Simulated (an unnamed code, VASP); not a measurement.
# Al15GaO24 (Corundum) in two plane-wave programs

Wanted: the spread between two codes on one cell, functional and k mesh. The structure shown is the end of the VASP relaxation below.

Method: plane waves, with VASP 6.6.1 beside it; single point at PBEsol, in the unnamed code.

### Step 1. The starting structure

The cell holds 40 atoms: 1 Ga, 15 Al and 24 O. Cell: a = 7.015 Å, b = 7.015 Å, c = 7.015 Å, α = 85.8°, β = 85.8°, γ = 85.8°. It derives from Al2O3 (Corundum). Nearest the centre at fractional (0.852, 0.852, 0.852): Ga1 at 0.05 Å, O36 at 1.93 Å, O31 at 1.94 Å, O38 at 1.94 Å, O22 at 2.01 Å, O20 at 2.02 Å, O27 at 2.02 Å, Al5 at 2.65 Å.

### Step 2. VASP: relaxation, PBEsol

This run makes the geometry at which the two programs are then compared.

Lines of VASP's logs that name or quote its potential files are left out.

File INCAR:

```
SYSTEM = Al15GaO24
PREC = Normal
ENCUT = 400
EDIFF = 1E-05
NELM = 120
ISMEAR = 0
SIGMA = 0.05
LREAL = Auto
ALGO = Fast
GGA = PS
NBANDS = 128
LORBIT = 11
LWAVE = True
LCHARG = .TRUE.
KPAR = 4
NCORE = 2
IBRION = 2
NSW = 50
ISIF = 2
EDIFFG = -0.03
POTIM = 0.4
MAXMIX = 40
ISYM = 0
```

File POSCAR:

```
Al15GaO24
1.0
   -4.7740184546     -2.7562808399      4.3379423293
    4.7740184546     -2.7562808399      4.3379423293
    0.0000000000      5.5125616797      4.3379423293
Ga Al O
1 15 24
Direct
    0.8533735900      0.8541636900      0.8530497100
    0.3520526700      0.3520526700      0.8520526700
    0.3520526700      0.8520526700      0.3520526700
    0.8520526700      0.3520526700      0.3520526700
    0.6527773700      0.6381668400      0.6442814100
    0.1505062800      0.1459047000      0.6452435700
    0.1444665200      0.6470532100      0.1514333500
    0.6456709000      0.1542577700      0.1463442700
    0.1479473300      0.1479473300      0.1479473300
    0.6521813300      0.6463892000      0.1467942700
    0.6511319600      0.1447875000      0.6468213700
    0.1466778100      0.6500764900      0.6495453500
    0.3520526700      0.3520526700      0.3520526700
    0.8520526700      0.8520526700      0.3520526700
    0.8520526700      0.3520526700      0.8520526700
    0.3520526700      0.8520526700      0.8520526700
    0.5970808400      0.2500000000      0.4029191600
    0.0970808400      0.7500000000      0.4029191600
    0.0970808400      0.2500000000      0.9029191600
    0.5955165200      0.7528096200      0.8970977100
    0.2500000000      0.4029191600      0.5970808400
    0.7503653200      0.9001681700      0.5976782900
    0.7500000000      0.4029191600      0.0970808400
    0.2500000000      0.9029191600      0.0970808400
    0.4029191600      0.5970808400      0.2500000000
    0.9029191600      0.0970808400      0.2500000000
    0.8995672000      0.5940371300      0.7576994200
    0.4029191600      0.0970808400      0.7500000000
    0.4029191600      0.7500000000      0.5970808400
    0.9041143300      0.2593302000      0.5982368700
    0.8999684200      0.7452433100      0.1017952400
    0.4029191600      0.2500000000      0.0970808400
    0.7500000000      0.5970808400      0.4029191600
    0.2500000000      0.0970808400      0.4029191600
    0.2544777300      0.6005261300      0.9010338600
    0.7567481400      0.0957829600      0.9017636900
    0.5970808400      0.4029191600      0.7500000000
    0.0973407300      0.9038657700      0.7501912700
    0.0970808400      0.4029191600      0.2500000000
    0.5959541700      0.9063552800      0.2557464200
```

File KPOINTS:

```
Automatic mesh
0
Gamma
2 2 2
0 0 0
```

The projector-augmented-wave data sets are Ga, Al and O (PBE family, release 64).

Run with:

```
> mpirun -np 8 vasp_std
```

Numbers of over 12 decimals in the logs are rounded to 6 here.

Log:

```text
[banner, memory and clock lines left out]
running    8 mpi-ranks, on    1 nodes
[...]
|                                                                             |
|               ----> ADVICE to this user running VASP <----                  |
|                                                                             |
|     You enforced a specific xc type in the INCAR file but a different       |
|     [... a line on the potential file left out ...]
|     I HOPE YOU KNOW WHAT YOU ARE DOING!                                     |
|                                                                             |

 LDA part: xc-table for (Slater+PW92), standard interpolation
 POSCAR, INCAR and KPOINTS ok, starting setup
[...]
entering main loop
       N       E                     dE             d eps       ncg     rms          rms(c)
DAV:   1     0.836146446239E+03    0.83615E+03   -0.87024E+04  2064   0.116E+03
DAV:   2    -0.283934702908E+03   -0.11201E+04   -0.10930E+04  2440   0.286E+02
DAV:   3    -0.339211405662E+03   -0.55277E+02   -0.55005E+02  2520   0.674E+01
DAV:   4    -0.339777584649E+03   -0.56618E+00   -0.56479E+00  2448   0.746E+00
[...]
RMM:  13    -0.310836408049E+03    0.64092E-04   -0.39478E-04  2093   0.520E-02    0.390E-02
RMM:  14    -0.310836395624E+03    0.12425E-04   -0.31662E-04  2027   0.424E-02    0.180E-02
RMM:  15    -0.310836394804E+03    0.81973E-06   -0.29406E-05  1495   0.139E-02
   1 F= -.31083639E+03 E0= -.31083639E+03  d E =-.310836E+03
[... from here on, the cycles between the ionic steps are left out ...]
   2 F= -.31125299E+03 E0= -.31125299E+03  d E =-.416595E+00
   3 F= -.31128412E+03 E0= -.31128412E+03  d E =-.447730E+00
   4 F= -.31139195E+03 E0= -.31139195E+03  d E =-.107828E+00
   5 F= -.31139676E+03 E0= -.31139676E+03  d E =-.112637E+00
   6 F= -.31142287E+03 E0= -.31142287E+03  d E =-.261067E-01
   7 F= -.31142355E+03 E0= -.31142355E+03  d E =-.267916E-01
   8 F= -.31142846E+03 E0= -.31142846E+03  d E =-.490410E-02
   9 F= -.31142843E+03 E0= -.31142843E+03  d E =-.487992E-02
  10 F= -.31142958E+03 E0= -.31142958E+03  d E =-.114784E-02
 trial-energy change:   -0.001148  1 .order   -0.001140   -0.001909   -0.000370
 step:   1.3069(harm=  1.3069)  dis= 0.00281  next Energy=  -311.429617 (dE=-0.118E-02)
 reached required accuracy - stopping structural energy minimisation
 writing wavefunctions
```

Hardware: 8 MPI ranks of Intel Xeon Platinum 8488C (Sapphire Rapids), shared host.

From OUTCAR (step 2):

```text
  Total       -8.3230781     -8.2980885     -8.8827162      0.0068205      0.0136271     -0.0112783
  in kB      -38.9360569    -38.8191534    -41.5540910      0.0319067      0.0637487     -0.0527610
  external PRESSURE =     -39.7697671 kB  Pullay stress =       0.0000000 kB

 POSITION                                       TOTAL-FORCE (eV/Angst)
 -----------------------------------------------------------------------------------
     -0.00282      0.00072     11.13873         0.017625     -0.011423      0.009205
     -0.00354      2.75629      6.75727         0.011266     -0.002651     -0.007640
      2.38772     -1.37663      6.75674        -0.007622     -0.001305     -0.000300
     -2.38759     -1.38009      6.75671        -0.000405      0.005645      0.005077
     -0.00193      0.00160      8.43871         0.004964     -0.007843      0.000272
      0.00197      2.73653      4.10852         0.006352      0.008103     -0.007622
      2.36884     -1.37276      4.10823        -0.009185     -0.000545     -0.016328
     -2.37466     -1.36543      4.10834         0.002409      0.001814     -0.012483
     -0.00134     -0.00028      1.92817         0.005479     -0.000467     -0.019770
     -0.00031     -2.73810      6.26410        -0.004478     -0.023465     -0.000973
     -2.37502      1.36871      6.26598        -0.005373      0.021732     -0.008981
      2.37101      1.36954      6.26461         0.007154      0.006262     -0.002224
     -0.00107     -0.00090      4.58061         0.000842      0.008034     -0.017361
     -0.00499     -2.75268      8.92358        -0.002151      0.004732     -0.006664
[...]
-----------------------------------------------------------------------------------
    total drift:                                0.022377      0.002128     -0.007032

  FREE ENERGIE OF THE ION-ELECTRON SYSTEM (eV)
  ---------------------------------------------------
  free  energy   TOTEN  =      -311.4295808932 eV

  energy  without entropy=     -311.4295808932  energy(sigma->0) =     -311.42958089

 reached required accuracy - stopping structural energy minimisation

[... 3 further parts left out ...]
[key lines of the parts left out:]
E-fermi :   5.9778
```

The gap is read on the k-mesh alone, so it is an upper bound where the band edges lie off the mesh. The PAW data sets were made with PBE, which is usual practice but a small mismatch for other functionals. The data set Ga keeps the semicore shell frozen, which is cheaper and a little less accurate.

### Step 3. The unnamed code: single point, PBEsol

The unnamed code runs on its default PAW (the set named soft_2) files.

The same cell, functional, mesh and smearing now go to the unnamed code, which takes its cutoff from its data sets.

File input.yaml:

```yaml
crystal:
  lattice:
    - [-4.77401845, -2.75628084, 4.33794233]
    - [4.77401845, -2.75628084, 4.33794233]
    - [0.0, 5.51256168, 4.33794233]
  atoms:
    - { symbol: Ga, position: [0.85616714, 0.85557606, 0.85600284] }
    - { symbol: Al, position: [0.35294199, 0.35219964, 0.85257168] }
    - { symbol: Al, position: [0.35236479, 0.8525135, 0.35271372] }
    - { symbol: Al, position: [0.85270683, 0.352586, 0.35229188] }
    - { symbol: Al, position: [0.64854664, 0.6481425, 0.64863536] }
    - { symbol: Al, position: [0.15002479, 0.15043821, 0.64664928] }
    - { symbol: Al, position: [0.15059319, 0.64678691, 0.14966583] }
    - { symbol: Al, position: [0.64696145, 0.1495491, 0.1505615] }
    - { symbol: Al, position: [0.14832045, 0.14804008, 0.14812892] }
    - { symbol: Al, position: [0.64694171, 0.6468762, 0.15020773] }
    - { symbol: Al, position: [0.64746803, 0.14997855, 0.64701201] }
    - { symbol: Al, position: [0.15024309, 0.64689236, 0.64700683] }
    - { symbol: Al, position: [0.35214701, 0.3519231, 0.35187172] }
    - { symbol: Al, position: [0.85267095, 0.85162667, 0.35280237] }
    - { symbol: Al, position: [0.85209542, 0.35239851, 0.85280052] }
    - { symbol: Al, position: [0.35282877, 0.85253316, 0.85168873] }
    - { symbol: O, position: [0.59688063, 0.25063404, 0.40244242] }
    - { symbol: O, position: [0.09799646, 0.75008287, 0.40387803] }
    - { symbol: O, position: [0.09719591, 0.24900554, 0.90281652] }
    - { symbol: O, position: [0.59290697, 0.7449807, 0.90477403] }
    - { symbol: O, position: [0.25095795, 0.40233012, 0.59666327] }
    - { symbol: O, position: [0.745609, 0.90452989, 0.59302925] }
    - { symbol: O, position: [0.75022589, 0.4037477, 0.09797172] }
    - { symbol: O, position: [0.24915459, 0.90282506, 0.09672352] }
    - { symbol: O, position: [0.40232162, 0.59672141, 0.25075592] }
    - { symbol: O, position: [0.90301425, 0.09670179, 0.24924413] }
    - { symbol: O, position: [0.90497859, 0.59267974, 0.74544744] }
    - { symbol: O, position: [0.40418072, 0.09780845, 0.74995001] }
    - { symbol: O, position: [0.40425968, 0.74860206, 0.59630389] }
    - { symbol: O, position: [0.90330613, 0.24807047, 0.59676913] }
    - { symbol: O, position: [0.90434097, 0.7437645, 0.10656008] }
    - { symbol: O, position: [0.40254002, 0.25083667, 0.09743374] }
    - { symbol: O, position: [0.74876174, 0.59619874, 0.40424303] }
    - { symbol: O, position: [0.25112711, 0.09746943, 0.40223337] }
    - { symbol: O, position: [0.24829457, 0.59671099, 0.90294246] }
    - { symbol: O, position: [0.74438409, 0.10624436, 0.9044638] }
    - { symbol: O, position: [0.59661621, 0.40379636, 0.74906201] }
    - { symbol: O, position: [0.10670623, 0.90425468, 0.74381698] }
    - { symbol: O, position: [0.09762935, 0.40226578, 0.25080481] }
    - { symbol: O, position: [0.59674341, 0.90291209, 0.24813159] }
hamiltonian:
  xc: pbesol
  pseudopotentials: { kind: paw }
kpoints:
  mp_grid: { grid: [2, 2, 2] }
scf:
  occupations: { method: gaussian, width: 0.05 }
  n_extra_bands: 14
output:
  forces: true
  eigenvalues: true
  write_density: true
  write_potential: true
  elf: true
  volumetric_format: npy
```

Run with:

```
> dft run input.yaml --threads 4 --pin off --max-ram 18432MiB --backend cpu --events-out ev --progress --plain --runs-dir out
```

Log:

```text
scf.n_extra_bands = 14 over 101 filled bands (N_el = 202.0): the run solves 115 bands
Engine: dft, aarch64-unknown-linux-gnu
Pseudopotentials: kind: paw
Pseudopotential: Ga, paw, valence charge 13, recommended cutoff 420 eV (normal), Ga.paw
Pseudopotential: Al, paw, valence charge 3, recommended cutoff 420 eV (normal), Al.paw
Pseudopotential: O, paw, valence charge 6, recommended cutoff 420 eV (normal), O.paw
Functional definition: PBEsol
  exchange = pbesol_x
  correlation = pbesol_c
Crystal: 40 atoms, lattice volume = 342.486 Å³
Basis set: ecut = 420 eV, 6681 PW (Γ), exchange–correlation on 96×96×96 points (8 copies of the dense FFT grid, shifted against one another)
Bands: 115, of which v1, the nominal top of the filled ones, is band 101 counted from 1 (100 counted from 0)
Symmetry: 1 space group operations
Space group: P1 (ITA 1), of the structure as read, at distance tolerance 7.0e-5 Å
k-points: 8
Non-local potential: Ga, projectors of the file, l = 0: 2, l = 1: 2, l = 2: 3, l = 3: 1
Non-local potential: Al, projectors of the file, l = 0: 2, l = 1: 2, l = 2: 1
Non-local potential: O, projectors of the file, l = 0: 2, l = 1: 2, l = 2: 1
PAW form: soft (Blöchl's): semilocal exchange-correlation on the pseudo side does not see the compensation charge
PAW frozen core: Ga, regenerated for the run's functional, and the local potential with it (the file was generated under x = pbe(κ = 0.804, μ = 0.219515), c = pbe(β = 0.066725))
PAW frozen core: Al, regenerated for the run's functional, and the local potential with it (the file was generated under x = pbe(κ = 0.804, μ = 0.219515), c = pbe(β = 0.066725))
PAW frozen core: O, regenerated for the run's functional, and the local potential with it (the file was generated under x = pbe(κ = 0.804, μ = 0.219515), c = pbe(β = 0.066725))
PAW one-centre angular grid: Ga, 590 points (default); XC on 64 Gauss nodes
PAW one-centre angular grid: Al, 110 points (default); XC on 64 Gauss nodes
PAW one-centre angular grid: O, 110 points (default); XC on 64 Gauss nodes
Initial density: superposition of atomic densities (neutral atoms: chi_scale 0, normalization atom), corrected by the library's trained network
Initial wavefunctions: pseudopotential atomic-orbital guess
Functional: x = pbesol(κ = 0.804, μ = 0.123457), c = pbesol(β = 0.046)
SCF iter   1: F=—  HF=-25131.191019 eV  |F-HF|=—  |Δ(HF+E_count)|=         —  Δρ=1.62e-2  dr2=6.78e-1  ethr=1.77e-3  ⟨swp⟩=6.9  Hψ=4154  notcnv=0  defer=2
preconditioner: auto → Resta (q_TF=auto, 2.498 Å⁻¹)  ε∞=4.3  [insulator: Δε(μ)=5.611 eV  Ē_g=15.817 eV  σ=0.050 eV  W_gap=1.00  n_scr=86 (ndim 8)  ℏωp=28.5 eV  f_vac=0.000  D(μ)=0.00/eV (n_scr^D=0)  ε∞_Penn≈4.3]
SCF iter   2: F=—  HF=-25130.981009 eV  |F-HF|=—  |Δ(HF+E_count)|=   2.10e-1  Δρ=2.12e-3  dr2=8.80e-3  ethr=3.36e-4  ⟨swp⟩=2.5  Hψ=1705  notcnv=0  defer=69
SCF iter   3: F=—  HF=-25130.980868 eV  |F-HF|=—  |Δ(HF+E_count)|=   1.41e-4  Δρ=1.14e-3  dr2=2.60e-3  ethr=4.36e-6  ⟨swp⟩=3.0  Hψ=1681  notcnv=0  defer=69
SCF iter   4: F=—  HF=-25130.981159 eV  |F-HF|=—  |Δ(HF+E_count)|=   2.91e-4  Δρ=2.05e-4  dr2=9.54e-5  ethr=1.29e-6  ⟨swp⟩=3.0  Hψ=1771  notcnv=0  defer=69
SCF iter   5: F=—  HF=-25130.981519 eV  |F-HF|=—  |Δ(HF+E_count)|=   3.60e-4  Δρ=8.14e-5  dr2=1.64e-5  ethr=4.72e-8  ⟨swp⟩=2.0  Hψ=1558  notcnv=0  defer=69
SCF iter   6: F=—  HF=-25130.980829 eV  |F-HF|=—  |Δ(HF+E_count)|=   6.90e-4  Δρ=3.40e-5  dr2=1.83e-6  ethr=8.13e-9  ⟨swp⟩=2.0  Hψ=1607  notcnv=0  defer=69
SCF iter   7: F=—  HF=-25130.980829 eV  |F-HF|=—  |Δ(HF+E_count)|=   2.41e-7  Δρ=1.03e-5  dr2=2.39e-7  ethr=9.06e-10  ⟨swp⟩=2.2  Hψ=1602  notcnv=0  defer=69
SCF iter   8: F=-25130.980829 eV  HF=-25130.980829 eV  |F-HF|=1.05e-8  |Δ(HF+E_count)|=   2.77e-8  Δρ=3.00e-6  dr2=2.75e-8  ethr=4.95e-11  ⟨swp⟩=16.8  Hψ=7394  notcnv=0
SCF 1 converged in 8 iterations: F = -25130.980829 eV  dr2 = 2.75e-8
  greatest PAW one-centre occupation: 0.998 electrons in one spin orbital (limit 2), on the Ga atom at site 0 (counted from 0), in its partial waves of l = 2
SCF converged after 8 iterations
Free energy (F): -25130.980829 eV
Harris-Foulkes:  -25130.980829 eV  (|F-HF|=1.05e-8)
Internal energy: -25130.980829 eV  (E = F + TS)
E sigma→0 (E₀):  -25130.980829 eV
Fermi energy:    10.594419 eV
--- Per-component energies (eV) ---
  E_band       = 223.301626
  E_kinetic    = 4804.618242
  E_local      = -10151.774146  (includes V_loc(G=0)·N_el)
  E_nonlocal   = 1733.127266
  E_hartree    = 3995.757577
  E_xc         = -2450.169856
  E_vxc        = -2796.737972  (∫ρ·V_xc dr)
  E_paw        = -12452.554761  (= ΣΔE_a)
  E_vpaw       = -1357.501798  (= ΣTr[D̂ρ^β])
  E_aug_tail   = 0.060381  (compensation charges beyond the density's cutoff)
  E_ewald      = -10612.042503
  E_core_change = 1.996973  (= ΣΔE_core)
  E_smearing   = -0.000000  (= −TS)
  E_closure    = 0.000000  (closes the sum)
  Σ components = -25130.980829   (vs F -25130.980829, Δ=0.00e0)
--- Forces (eV/Å), atoms counted from 1 ---
  atom   1  Ga     0.00913501    -0.00905683     0.22860627
  atom   2  Al     0.01026536    -0.00171958     0.00680404
  atom   3  Al    -0.00674839    -0.00224167     0.01343303
  atom   4  Al    -0.00251119     0.00516247     0.01866512
  atom   5  Al     0.00344374    -0.00637535     0.00204214
  atom   6  Al     0.01338282    -0.00109739    -0.01388574
  atom   7  Al    -0.01938154    -0.00368954    -0.02252858
  atom   8  Al     0.00498134     0.01372154    -0.01858427
  atom   9  Al     0.00435511    -0.00072925    -0.03252256
  atom  10  Al    -0.00279161    -0.03019543    -0.00940182
  atom  11  Al    -0.01187737     0.02199515    -0.02132548
  atom  12  Al     0.01217601     0.01072873    -0.01027408
  atom  13  Al     0.00034332     0.00698598    -0.00709950
  atom  14  Al     0.00026087     0.00815310     0.00638682
  atom  15  Al     0.01707851    -0.01730523     0.01033310
  atom  16  Al    -0.00991970    -0.00621103     0.00901308
  atom  17  O     -0.00856799    -0.01285692     0.00113915
  atom  18  O     -0.01075947    -0.01426784     0.01112932
  atom  19  O      0.00924516     0.00073052    -0.00275675
  atom  20  O     -0.03295905    -0.05164964     0.07316529
  atom  21  O     -0.00834078     0.01029711    -0.00157808
  atom  22  O     -0.01311139     0.05244045     0.05597259
  atom  23  O     -0.01060007     0.01827267     0.01749005
  atom  24  O     -0.01255728     0.00363555     0.00264757
[...]
atom  33  O     -0.00941190    -0.01295036     0.00382067
  atom  34  O     -0.00451674    -0.00425064    -0.00178403
  atom  35  O     -0.00335614    -0.00091168     0.00840485
  atom  36  O     -0.29977027     0.01041115    -0.15419244
  atom  37  O      0.00167897    -0.01173624     0.00300031
  atom  38  O      0.16301281     0.26465342    -0.14524128
  atom  39  O     -0.00340179     0.01159585     0.00253085
  atom  40  O     -0.01652726     0.00431974     0.01656391
  max |Σ_I F_I| component: 2.35e-6 eV/Å
--- Band table (eV; the first three rows and the last of 8) ---
  k-point 0: bands = [... 97 lower, 7.5398, 7.7129, 7.7130, 7.7294, 13.4594, 15.4341, 16.6547, 17.1953, ... 10 higher]
  k-point 1: bands = [... 97 lower, 7.4532, 7.5139, 7.5604, 7.6458, 14.4401, 15.3163, 16.1104, 17.2147, ... 10 higher]
  k-point 2: bands = [... 97 lower, 7.4517, 7.5147, 7.5616, 7.6451, 14.4398, 15.3169, 16.1106, 17.2114, ... 10 higher]
  k-point 7: bands = [... 97 lower, 7.4760, 7.4766, 7.6080, 7.6098, 14.7285, 16.1404, 16.4063, 16.9016, ... 10 higher]
```

Elapsed: 8.7 s, on 4 threads of Arm Neoverse V1, shared host; peak memory 1.2 GiB; 33 s of CPU time.

In the SCF lines HF is the Harris–Foulkes energy and dr2 the Hartree energy of the density residual, in eV; the loop may stop once dr2 is under the threshold and the program's other checks hold. Hψ counts applications of the Hamiltonian.

### Step 4. Differences

Known differences besides the PAW data sets themselves: the data sets hold 202 valence electrons in the unnamed code (default PAW (the set named soft_2) files) and 192 in VASP; the cutoff is 420 eV in the unnamed code and 400 eV in VASP (PREC = Normal, projectors in real space); the unnamed code makes its cores anew for this functional, VASP keeps those of its PBE data sets; VASP leaves aspherical gradient terms in its spheres out (LASPH is not set), the unnamed code keeps them. Total energies have different zeros and are not compared.

Both answers:

```
              quantity  unnamed  VASP  difference
gap on the k mesh (eV)   5.730  5.749      -0.019
```

At this near-relaxed geometry the largest component of a force difference is 304 meV/Å.

### Step 5. Further runs

The difference is large enough to ask for its cause, so further runs change the set-up of one program at a time, as the table lists.

```
                                                           run  r.m.s. force difference (meV/Å)
                                                      as above                               59
cores kept as stored, as VASP does, whose cores stay as stored                               60
                   norm-conserving potentials (cutoff 1143 eV)                               58
```

Wall times of the further runs, in the table's order: the unnamed code 6 s and the unnamed code 51 s, on 4 threads of Arm Neoverse V1, shared host.

### Step 6. Results

| Property | Result |
| --- | --- |
| r.m.s. force difference (single point, PBEsol) | 59 meV/Å |

In words: The r.m.s. force difference is 59 meV/Å (single point, PBEsol), beyond the 12 meV/Å picked in this series as the mark of a large difference. For single point, PBEsol: no further run halves the r.m.s. force difference; only the unnamed code's side was varied. 1 further run on this material is not shown. How closely two codes agree says nothing of how well the functional describes the real material.

[Lines on the potential files, build, host, timing and source positions are cut from VASP's logs without a mark.]

[Logs are printed without paths, hosts, clocks, repeated set-up lines and the standing remarks that a program may print on its own settings, such as how far it seeks lower states.]

[Hosts, paths, dates, database ids (printed as entryN), source tags and the programs' standing remarks are cut or masked in the printed files.]
